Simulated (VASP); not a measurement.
# Mg16O17 (a cell with a defect) in VASP: further runs

Mg16O17 (a cell with a defect) is run at these levels: PBE; tasks: single point.

All numbers are computed with VASP 6.6.1; they aren't measurements. Logs are shortened: lines on timing, memory, paths and dates and some standing lists are left out, and cuts for length are marked.

### Step 1. The cell of the first run

The cell holds a defect, 33 atoms: a = 7.369 Å, b = 7.369 Å, c = 7.369 Å, α = 109.47°, β = 109.47°, γ = 109.47°.

### Step 2. Single point, PBE

Input file INCAR:

```
  ALGO = Normal
  EDIFF = 1E-6
  ENCUT = 750
  GGA = PE
  GGA_COMPAT = F
  ISIF = 2
  ISMEAR = -1
  LASPH = T
  LCHARG = F
  LREAL = Auto
  LWAVE = F
  NBANDS = 153
  NELM = 120
  PREC = Accurate
  SIGMA = 0.01
```

Input file KPOINTS:

```
Automatic mesh
0
Gamma
  1 1 1
  0.25 0.25 0.25
```

Input file POSCAR:

```
Mg16O17
1.0
   -4.2543812300      4.2543812300      4.2543812300
    4.2543812300     -4.2543812300      4.2543812300
    4.2543812300      4.2543812300     -4.2543812300
Mg O
16 17
Direct
   -0.0002861133     -0.0001106779      0.0072632897
   -0.0010079077      0.2495286401      0.7569118793
   -0.0002970853      0.4998806165      0.5072575693
    0.0004351471      0.7502504177      0.2576334200
    0.2493558264     -0.0008309071      0.7569121167
    0.2348433686      0.2350167962      0.5085781451
    0.2348391744      0.4998838370      0.2410701270
    0.2493433749      0.7502447435      0.0072611319
    0.4997062006     -0.0001223540      0.5072590335
    0.4997090915      0.2350148017      0.2410728372
    0.4997111287      0.4998869712      0.0073074912
    0.4997055672      0.7647661262      0.7734533774
    0.7500759291      0.0006111101      0.2576339999
    0.7500690783      0.2495176748      0.0072584388
    0.7645839305      0.4998803823      0.7734580477
    0.7645824948      0.7647575769      0.5059596718
   -0.0002944269     -0.0001192256      0.5072526394
    0.0023165689      0.2511841203      0.2585635659
   -0.0002793341      0.4998839411      0.0072603837
   -0.0028962822      0.7485944759      0.7559589791
    0.2510094815      0.0024913607      0.2585640710
    0.2403274658      0.2405042361     -0.0085476066
    0.2402884335      0.4998866444      0.7636575015
    0.2510110507      0.7485726715      0.5072581566
    0.4997097384     -0.0001029280      0.0072601163
    0.4997139807      0.2404615857      0.7636583986
    0.4997002689      0.4998778283      0.4100436107
    0.4997045277      0.7592873143      0.2508424899
    0.7484167616     -0.0027218686      0.7559577574
    0.7483957228      0.2511847846      0.5072576987
    0.7591147113      0.4998785185      0.2508440572
    0.7591067844      0.7592813609      0.0230717684
    0.4997212994      0.4998973383      0.6044927847
```

Potentials or basis: VASP PAW PBE potentials, release 64 (Mg_sv, O).

On the command line:

```sh
$ cat potpaw_PBE.64/Mg_sv/POTCAR potpaw_PBE.64/O/POTCAR > POTCAR
$ mpirun -np 1 vasp_std > vasp.out
```

OUTCAR:

```text
EDIFF = 1E-6
   ENCUT = 750
   GGA = PE
   ISIF = 2
   ISMEAR = -1
   LASPH = T
   LREAL = Auto
   NELM = 120
   PREC = Accurate

 ion  position               nearest neighbor table
   1  1.000  1.000  0.007-  32 2.12  22 2.12  20 2.13  29 2.13  18 2.13  21 2.13
   2  0.999  0.250  0.757-  22 2.06  23 2.06  19 2.13  17 2.13
   3  1.000  0.500  0.507-  23 2.12  31 2.12  24 2.13  30 2.13  18 2.13  20 2.13
   4  0.000  0.750  0.258-  31 2.06  32 2.06  17 2.13  19 2.13
   5  0.249  0.999  0.757-  22 2.06  26 2.06  25 2.13  17 2.13
   6  0.235  0.235  0.509-  33 1.93  17 2.00  21 2.13  18 2.13
   7  0.235  0.500  0.241-  27 1.93  19 2.00  24 2.13  18 2.13
   8  0.249  0.750  0.007-  28 2.06  23 2.06  19 2.13  25 2.13
   9  0.500  1.000  0.507-  26 2.12  28 2.12  30 2.13  24 2.13  21 2.13  29 2.13
  10  0.500  0.235  0.241-  27 1.93  25 2.00  30 2.13  21 2.13
  11  0.500  0.500  0.007-
  12  0.500  0.765  0.773-  33 1.93  25 2.00  24 2.13  29 2.13
  13  0.750  0.001  0.258-  28 2.06  32 2.06  17 2.13  25 2.13
  14  0.750  0.250  0.007-  26 2.06  31 2.06  25 2.13  19 2.13
  15  0.765  0.500  0.773-  33 1.93  19 2.00  30 2.13  20 2.13
  16  0.765  0.765  0.506-  27 1.93  17 2.00  20 2.13  29 2.13
  17  1.000  1.000  0.507-   6 2.00  16 2.00  13 2.13   4 2.13   2 2.13   5 2.13
  18  0.002  0.251  0.259-   6 2.13   7 2.13   1 2.13   3 2.13
  19  1.000  0.500  0.007-   7 2.00  15 2.00   2 2.13   8 2.13  14 2.13   4 2.13
  20  0.997  0.749  0.756-  16 2.13  15 2.13   1 2.13   3 2.13
  21  0.251  0.002  0.259-   6 2.13  10 2.13   1 2.13   9 2.13
  22  0.240  0.241  0.991-   2 2.06   5 2.06   1 2.12
  23  0.240  0.500  0.764-   8 2.06   2 2.06   3 2.12
  24  0.251  0.749  0.507-  12 2.13   7 2.13   9 2.13   3 2.13
  25  0.500  1.000  0.007-  10 2.00  12 2.00   5 2.13  14 2.13   8 2.13  13 2.13
  26  0.500  0.240  0.764-  14 2.06   5 2.06   9 2.12
  27  0.500  0.500  0.410-  33 1.43   7 1.93  10 1.93  16 1.93
  28  0.500  0.759  0.251-   8 2.06  13 2.06   9 2.12
  29  0.748  0.997  0.756-  16 2.13  12 2.13   1 2.13   9 2.13
  30  0.748  0.251  0.507-  10 2.13  15 2.13   9 2.13   3 2.13
  31  0.759  0.500  0.251-  14 2.06   4 2.06   3 2.12
  32  0.759  0.759  0.023-   4 2.06  13 2.06   1 2.12
  33  0.500  0.500  0.604-  27 1.43  15 1.93  12 1.93   6 1.93

  LATTYP: Found a body centered cubic cell.
 ALAT       =     8.5087624600

  Lattice vectors:

 A1 = (  -4.2543812300,   4.2543812300,   4.2543812300)
 A2 = (   4.2543812300,  -4.2543812300,   4.2543812300)
 A3 = (   4.2543812300,   4.2543812300,  -4.2543812300)

Analysis of symmetry for initial positions (statically):
=====================================================================
 Subroutine PRICEL returns:
 Original cell was already a primitive cell.

 Routine SETGRP: Setting up the symmetry group for a
 body centered cubic supercell.

 Subroutine GETGRP returns: Found  2 space group operations
 (whereof  1 operations were pure point group operations)
 out of a pool of 48 trial point group operations.

The static configuration has the point symmetry C_1 .
 The point group associated with its full space group is C_1h.

Analysis of symmetry for dynamics (positions and initial velocities):
=====================================================================
 Subroutine PRICEL returns:
 Original cell was already a primitive cell.

 Routine SETGRP: Setting up the symmetry group for a
 body centered cubic supercell.

 Subroutine GETGRP returns: Found  2 space group operations
 (whereof  1 operations were pure point group operations)
 out of a pool of 48 trial point group operations.

The dynamic configuration has the point symmetry C_1 .
 The point group associated with its full space group is C_1h.

 Subroutine INISYM returns: Found  2 space group operations
 (whereof  1 operations are pure point group operations),
 and found     1 'primitive' translations

----------------------------------------------------------------------------------------

                                     Primitive cell

  volume of cell :     308.0131

[... 40 lines left out ...]
   TEBEG  =    0.0;   TEEND  =   0.0 temperature during run
   PSTRESS=    0.0 pullay stress
   NELECT =     262.0000    total number of electrons
   NUPDOWN=      -1.0000    fix difference up-down
   EMIN   =  10.00;   EMAX   =-10.00  energy-range for DOS
   EFERMI =   0.00;   METHOD = LEGACY
   ISMEAR =    -1;   SIGMA  =   0.01  broadening in eV -4-tet -1-fermi 0-gaus
   EFERMI_NEDOS =   21; number of points for ismear=-14 and -15
   IALGO  =     38    algorithm
   IMIX   =      4    mixing-type and parameters
     AMIX     =   0.40;   BMIX     =  1.00
     AMIX_MAG =   1.60;   BMIX_MAG =  1.00
  volume/ion in A,a.u.               =       9.33        62.99
  Fermi-wavevector in a.u.,A,eV,Ry     =   1.551144  2.931238 32.736278  2.406049
  Thomas-Fermi vector in A             =   2.655706
   LORBIT       =      0    0 simple, 1 ext, 2 COOP (PROOUT), +10 PAW based schemes
   GGA     = PE    functional components
   LHFCALC =     F    Hartree Fock is set to
   AEXX    =    0.0000 exact exchange contribution
   IVDW    =     0    specifies the selected vdW correction
   LEPSILON=     F    determine dielectric tensor
   LRPA    =     F    only Hartree local field effects (RPA)
 non-spin polarized calculation
  energy-cutoff  :      750.00
  volume of cell :      308.01
 maximum number of plane-waves:     14384
 NGX is ok and might be reduce to    70
   NGX = 33   NGY = 33   NGZ = 33

 number of electron     261.9999973 magnetization

 Free energy of the ion-electron system (eV)
  ---------------------------------------------------
  ext. energy  EPLUGINS =         0.00000000
  ---------------------------------------------------
  free energy    TOTEN  =      -192.54007074 eV

  energy without entropy =     -192.54007074  energy(sigma->0) =     -192.54007074

 E-fermi :   3.5336     XC(G=0): -11.3572

 val. band max:        3.1167095058   @ k =   0.2500   0.2500   0.2500
 cond. band min:       8.5156388249   @ k =   0.2500   0.2500   0.2500
 fundamental gap:      5.3989293191
 Fermi energy:         3.5335981040

 k-point     1 :       0.2500    0.2500    0.2500
  band No.  band energies     occupation
      1     -69.4633      2.00000
      2     -69.4078      2.00000
      3     -69.4075      2.00000
      4     -69.4069      2.00000
      5     -69.4047      2.00000
      6     -69.4043      2.00000
[... 135 lines left out ...]
    142      12.3701      0.00000
    143      12.4885      0.00000
 [bands above 143 left out]

------------------------ aborting loop because EDIFF is reached ----------------------------------------

  FORCE on cell =-STRESS in cart. coord.  units (eV):
  Direction    XX          YY          ZZ          XY          YZ          ZX
  --------------------------------------------------------------------------------------
  -------------------------------------------------------------------------------------
  Total       12.9936397     12.9936397     12.9970091      3.0411101     -3.0426261     -3.0426349
  in kB       67.5884051     67.5884051     67.6059319     15.8187993    -15.8266855    -15.8267309
  external PRESSURE =      67.5942474 kB  Pullay stress =       0.0000000 kB

 VOLUME and BASIS-vectors are now :
 -----------------------------------------------------------------------------
  energy-cutoff  :      750.00
  volume of cell :      308.01
      direct lattice vectors                 reciprocal lattice vectors
    -4.254381230  4.254381230  4.254381230     0.000000000  0.117525904  0.117525904
     4.254381230 -4.254381230  4.254381230     0.117525904  0.000000000  0.117525904
     4.254381230  4.254381230 -4.254381230     0.117525904  0.117525904  0.000000000

 POSITION                                       TOTAL-FORCE (eV/Angst)
 -----------------------------------------------------------------------------------
      0.03165      0.03015      8.47617        -0.000136     -0.000136     -0.001735
      0.03169      6.40869      2.09149        -0.000954     -0.005922     -0.005605
      0.03163      4.28450      4.22173        -0.000293      0.000050     -0.000744
      4.28607     -2.09393      2.09763        -0.000707      0.004418      0.004486
      6.41018      0.03020      2.09151        -0.005922     -0.000954     -0.005605
      2.16442      2.16295     -0.16472         0.000916      0.000916     -0.006339
[... 25 lines left out ...]
      0.09890      0.09741      6.36165        -0.007291     -0.007291     -0.001659
      2.57249      2.57099      1.68102         0.101458      0.101458     -0.101534
 -----------------------------------------------------------------------------------
    total drift:                                0.045562     -0.031577      0.024870

  FREE ENERGIE OF THE ION-ELECTRON SYSTEM (eV)
  ---------------------------------------------------
  free  energy   TOTEN  =      -192.5400707417 eV

  energy  without entropy=     -192.5400707417  energy(sigma->0) =     -192.54007074
```

It took 3.8 min on 1 thread of Intel Xeon Platinum 8259CL at 2.50GHz (Skylake/Cascade Lake), shared host; peak memory 0.66 GiB.

Results:

| Item | Value |
| --- | --- |
| Free energy | -192.5401 eV |
| Pressure | 6.8 GPa |
| Largest force | 0.176 eV/Å |
| Band gap on the k mesh | 5.40 eV |

Forces on the atoms (eV/Å):
```
Mg   0.000  0.000 -0.002
Mg  -0.001 -0.006 -0.006
Mg   0.000  0.000 -0.001
Mg  -0.001  0.004  0.004
Mg  -0.006 -0.001 -0.006
Mg   0.001  0.001 -0.006
Mg   0.000 -0.005 -0.001
Mg   0.005 -0.005  0.000
Mg   0.000  0.000 -0.001
Mg  -0.005  0.000 -0.001
Mg  -0.002 -0.002  0.001
Mg   0.004  0.001 -0.002
Mg   0.004 -0.001  0.004
Mg  -0.005  0.005  0.000
Mg   0.001  0.004 -0.002
Mg  -0.001 -0.001  0.005
O    0.000  0.000  0.003
O    0.002 -0.001 -0.002
O    0.000 -0.002  0.003
O    0.001  0.003  0.003
O   -0.001  0.002 -0.002
O    0.007  0.007  0.007
O   -0.007  0.005  0.008
O    0.004 -0.001  0.000
O   -0.002  0.000  0.003
O    0.005 -0.007  0.008
O   -0.097 -0.097  0.093
O   -0.006  0.006 -0.006
O    0.003  0.001  0.003
O   -0.001  0.004  0.000
O    0.006 -0.006 -0.006
O   -0.007 -0.007 -0.002
O    0.101  0.101 -0.102
```

Stress tensor (GPa, compression positive):
```
 6.76  1.58 -1.58
 1.58  6.76 -1.58
-1.58 -1.58  6.76
```

Caveat: the k points lie up to 1.04 Å⁻¹ apart.

### Step 3. Single point, PBE

Input file INCAR:

```
SYSTEM = Mg16O17
ALGO = Normal
EDIFF = 1E-6
ENCUT = 750
GGA = PE
GGA_COMPAT = .False.
ISIF = 2
ISMEAR = -1
LASPH = .True.
LCHARG = .False.
LREAL = Auto
LWAVE = .False.
NBANDS = 153
NELM = 120
PREC = Accurate
SIGMA = 0.01
```

KPOINTS is that of step 2.

Input file POSCAR:

```
Mg16O17
1.0
   -4.2543812300      4.2543812300      4.2543812300
    4.2543812300     -4.2543812300      4.2543812300
    4.2543812300      4.2543812300     -4.2543812300
Mg O
16 17
Direct
   -0.0092626866      0.0145645152      0.0150696415
   -0.0080274893      0.2496962408      0.7502059236
   -0.0066598404      0.4848054014      0.4852911360
   -0.0079501573      0.7496687127      0.2501885568
    0.2582053513      0.0145437131      0.7502123875
    0.2417829866      0.2490007225      0.4999744698
    0.2417281020      0.4993506423      0.2494302797
    0.2582349678      0.7497000921      0.0151248787
    0.4919971641     -0.0000624063      0.4997384778
    0.4920512260      0.2496598078      0.2502000743
    0.4920343022      0.4992629680      0.0004739820
    0.4920612157      0.7496714158      0.7501972267
    0.7425280738      0.0001206991      0.2509723371
    0.7424200675      0.2503698993      0.0006313492
    0.7258911068      0.4850259975      0.7502033380
    0.7258577295      0.7496772921      0.4852805586
   -0.0079562686     -0.0016311420      0.5014918468
   -0.0080258440      0.2496237273      0.2501373155
   -0.0078822273      0.5010439556     -0.0011042734
    0.0893476582      0.7496031332      0.7502142679
    0.2407563978     -0.0016506513      0.2475770137
    0.2407441752      0.2470676564     -0.0010987497
    0.2483890002      0.4903000900      0.7502002824
    0.2483852393      0.7496691828      0.4907233008
    0.5078477652      0.0091511545      0.0096616870
    0.4919584980      0.2498310430      0.7501968741
    0.4762381156      0.4902885725      0.4908601009
    0.4920538115      0.7496818756      0.2502429713
    0.7355585527      0.0090828720      0.7501935834
    0.7434237387      0.2523518561      0.5015112386
    0.7433495799      0.5009788462      0.2528013927
    0.7356110867      0.7496651869      0.0095556787
    0.8949758600      0.7497941128      0.7501877071
```

Potentials or basis: VASP PAW PBE potentials, release 64 (Mg_sv, O).

On the command line:

```sh
$ cat potpaw_PBE.64/Mg_sv/POTCAR potpaw_PBE.64/O/POTCAR > POTCAR
$ mpirun -np 1 vasp_std > vasp.out
```

It took 3.6 min on 1 thread of Intel Xeon Platinum 8375C at 2.90GHz (Ice Lake), shared host; peak memory 0.65 GiB.

Results (log left out):

```
Free energy            : -192.5398 eV
Pressure               : 6.8 GPa
Largest force          : 0.191 eV/Å
Band gap on the k mesh : 5.40 eV
```

Forces on the atoms (eV/Å):
```
Mg   0.007  0.000 -0.001
Mg   0.000  0.000  0.003
Mg  -0.008  0.003  0.001
Mg   0.000 -0.001 -0.001
Mg  -0.001  0.001  0.007
Mg  -0.006 -0.008 -0.007
Mg  -0.003 -0.003 -0.007
Mg  -0.004  0.008  0.002
Mg   0.012 -0.005  0.008
Mg   0.002  0.000 -0.001
Mg   0.006  0.004 -0.007
Mg   0.005 -0.004 -0.003
Mg   0.006  0.002 -0.006
Mg   0.007 -0.009  0.010
Mg  -0.005  0.006 -0.019
Mg   0.002 -0.003 -0.001
O    0.002 -0.003 -0.002
O   -0.001  0.006  0.010
O   -0.001 -0.001 -0.007
O   -0.105  0.098  0.111
O    0.001  0.000  0.002
O   -0.003  0.000 -0.003
O    0.003 -0.001  0.003
O    0.007  0.008 -0.005
O   -0.005 -0.002 -0.004
O   -0.013  0.013  0.004
O   -0.002 -0.001  0.007
O   -0.008 -0.001  0.010
O   -0.010  0.006 -0.002
O    0.003 -0.002 -0.003
O    0.009  0.003 -0.002
O   -0.006 -0.001  0.007
O    0.110 -0.113 -0.107
```

Stress tensor (GPa, compression positive):
```
 6.76 -1.57 -1.57
-1.57  6.75  1.58
-1.57  1.58  6.74
```

Levels at points of the mesh, in eV from the valence-band top:
```
           k point  band 127  band 128  band 129  band 130  band 131  band 132  band 133  band 134  band 135  band 136
(0.25, 0.25, 0.25)     -0.52     -0.50     -0.50      0.00      0.00      5.40      6.64      6.64      6.81      7.15
```

Caveat: the k points lie up to 1.04 Å⁻¹ apart.

### Step 4. Single point, PBE

Input file INCAR:

```
SYSTEM = Mg16O17
ALGO = Normal ; EDIFF = 1E-6
ENCUT = 750 ; GGA = PE
GGA_COMPAT = .False. ; ISIF = 2
ISMEAR = -1 ; LASPH = .True.
LCHARG = .False. ; LREAL = Auto
LWAVE = .False. ; NBANDS = 153
NELM = 120 ; PREC = Accurate
SIGMA = 0.01
```

KPOINTS is that of step 3.

Input file POSCAR:

```
Mg16O17
1.0
   -4.2543812300      4.2543812300      4.2543812300
    4.2543812300     -4.2543812300      4.2543812300
    4.2543812300      4.2543812300     -4.2543812300
Mg O
16 17
Direct
   -0.0092627507      0.0145645018      0.0150696575
   -0.0080274481      0.2496962618      0.7502060060
   -0.0066597600      0.4848054116      0.4852911443
   -0.0079501145      0.7496686797      0.2501885880
    0.2582053574      0.0145436707      0.7502124144
    0.2417829941      0.2490007061      0.4999745492
    0.2417281603      0.4993507060      0.2494303172
    0.2582349471      0.7497000564      0.0151248213
    0.4919971621     -0.0000624817      0.4997384352
    0.4920512467      0.2496597571      0.2502000994
    0.4920343265      0.4992629453      0.0004740389
    0.4920612228      0.7496713782      0.7501972130
    0.7425280578      0.0001206458      0.2509723741
    0.7424199785      0.2503698404      0.0006313077
    0.7258910185      0.4850259045      0.7502032595
    0.7258577318      0.7496772894      0.4852804995
   -0.0079561690     -0.0016311371      0.5014918277
   -0.0080258253      0.2496237244      0.2501372201
   -0.0078822789      0.5010439911     -0.0011042474
    0.0893477036      0.7496032217      0.7502143407
    0.2407564151     -0.0016506380      0.2475769308
    0.2407442097      0.2470677337     -0.0010987226
    0.2483890191      0.4903000906      0.7502003632
    0.2483852607      0.7496692831      0.4907233398
    0.5078477927      0.0091511049      0.0096616923
    0.4919585047      0.2498310958      0.7501968684
    0.4762380484      0.4902884875      0.4908600309
    0.4920537869      0.7496818578      0.2502430289
    0.7355585396      0.0090828473      0.7501935286
    0.7434237293      0.2523518117      0.5015111954
    0.7433496455      0.5009788660      0.2528013683
    0.7356111350      0.7496651671      0.0095556703
    0.8949757979      0.7497940605      0.7501877069
```

On the command line:

```sh
$ cat potpaw_PBE.64/Mg_sv/POTCAR potpaw_PBE.64/O/POTCAR > POTCAR
$ mpirun -np 1 vasp_std > vasp.out
```

Wall time 3.9 min (1 thread of Intel Xeon Platinum 8375C at 2.90GHz (Ice Lake), shared host); peak memory 0.65 GiB.

Results (log left out):

| Quantity | Value |
| --- | --- |
| Free energy | -192.5398 eV |
| Pressure | 6.8 GPa |
| Largest force | 0.191 eV/Å |
| Band gap on the k mesh | 5.40 eV |

Forces on the atoms (eV/Å):
```
Mg   0.007  0.000 -0.001
Mg   0.000  0.000  0.003
Mg  -0.008  0.003  0.001
Mg   0.000 -0.001 -0.001
Mg  -0.001  0.001  0.007
Mg  -0.006 -0.008 -0.007
Mg  -0.003 -0.003 -0.007
Mg  -0.004  0.008  0.002
Mg   0.012 -0.005  0.008
Mg   0.002  0.000 -0.001
Mg   0.006  0.004 -0.007
Mg   0.005 -0.004 -0.003
Mg   0.006  0.002 -0.006
Mg   0.007 -0.009  0.010
Mg  -0.005  0.006 -0.019
Mg   0.002 -0.003 -0.001
O    0.002 -0.003 -0.002
O   -0.001  0.006  0.010
O   -0.001 -0.001 -0.007
O   -0.105  0.098  0.111
O    0.001  0.000  0.002
O   -0.003  0.000 -0.003
O    0.003 -0.001  0.003
O    0.007  0.008 -0.005
O   -0.005 -0.002 -0.004
O   -0.013  0.013  0.004
O   -0.002 -0.001  0.007
O   -0.008 -0.001  0.010
O   -0.010  0.006 -0.002
O    0.003 -0.002 -0.003
O    0.009  0.003 -0.002
O   -0.006 -0.001  0.007
O    0.110 -0.113 -0.107
```

Stress tensor (GPa, compression positive):
```
 6.76 -1.57 -1.57
-1.57  6.75  1.58
-1.57  1.58  6.74
```

Levels at points of the mesh, in eV from the valence-band top:
```tsv
k point	band 127	band 128	band 129	band 130	band 131	band 132	band 133	band 134	band 135	band 136
(0.25, 0.25, 0.25)	-0.52	-0.50	-0.50	0.00	0.00	5.40	6.64	6.64	6.81	7.15
```

Caveat: the k points lie up to 1.04 Å⁻¹ apart.
